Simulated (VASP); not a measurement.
# BiO under changes of volume

One of the cells (21.198 Å³/atom); the others are scaled copies at fixed shape and fractional positions:

```
CELL_PARAMETERS angstrom
1.98665 1.14699 3.10099
-1.98665 1.14699 3.10099
0.00000 -2.29398 3.10099
ATOMIC_POSITIONS crystal
Bi 0.00731 0.00731 0.00731
O 0.26769 0.26769 0.26769
```

The cell comes from a database or a generator and needn't be the stable form of this composition.

```yaml
Program: VASP 6.6.1
Functional: PBE
Dispersion: D3(BJ)
Potentials_or_basis: VASP PAW PBE potentials, release 64 (Bi_d, O)
Cutoff: 520 eV
k_mesh: 8 × 8 × 8
Occupations: fermi-dirac, width 0.05 eV
Spin: no spin polarisation
```

| volume (Å³/atom) | energy over the lowest point (meV/atom) | pressure (GPa) | largest force (eV/Å) |
| --- | --- | --- | --- |
| 20.350 | ? | ? | ? |
| 20.774 | 2.87 | 1.8 | 0.008 |
| 21.198 | 0.00 | 0.1 | 0.002 |
| 21.622 | 1.57 | -1.5 | 0.011 |
| 22.046 | 7.12 | -2.9 | 0.020 |

Q: What does the run at 20.350 Å³/atom give?

A: Energy over the lowest point 10.72 meV/atom; pressure 3.8 GPa; largest force 0.018 eV/Å.

Worked out: A Birch-Murnaghan fit of order 2 (a polynomial in V^(-2/3)) to the other rows has its minimum at 21.25 Å³/atom with B0 = V·E''(V) = 83 GPa at fixed shape and positions, which overstates the stiffness. It gives 10.61 meV/atom at 20.350 Å³/atom, against the run's 10.72, and -dE/dV = 3.9 GPa, against 3.8.

Energies are extrapolated to zero smearing.

Caveats: an odd number of electrons without spin polarisation forces a metal; a magnetic or distorted state may lie lower; pairwise dispersion overbinds metals, which lowers pressure and volume.

Cost: 5 timed runs behind this (PBE+D3(BJ) equation of state; inputs of 2 atoms) needed 32 to 41 s of wall time each (median 38 s), on one MPI rank of Intel Xeon Platinum 8259CL (Skylake/Cascade Lake). Launch command: `mpirun -np 1 vasp_std > vasp.out`. The hosts were shared with other jobs.
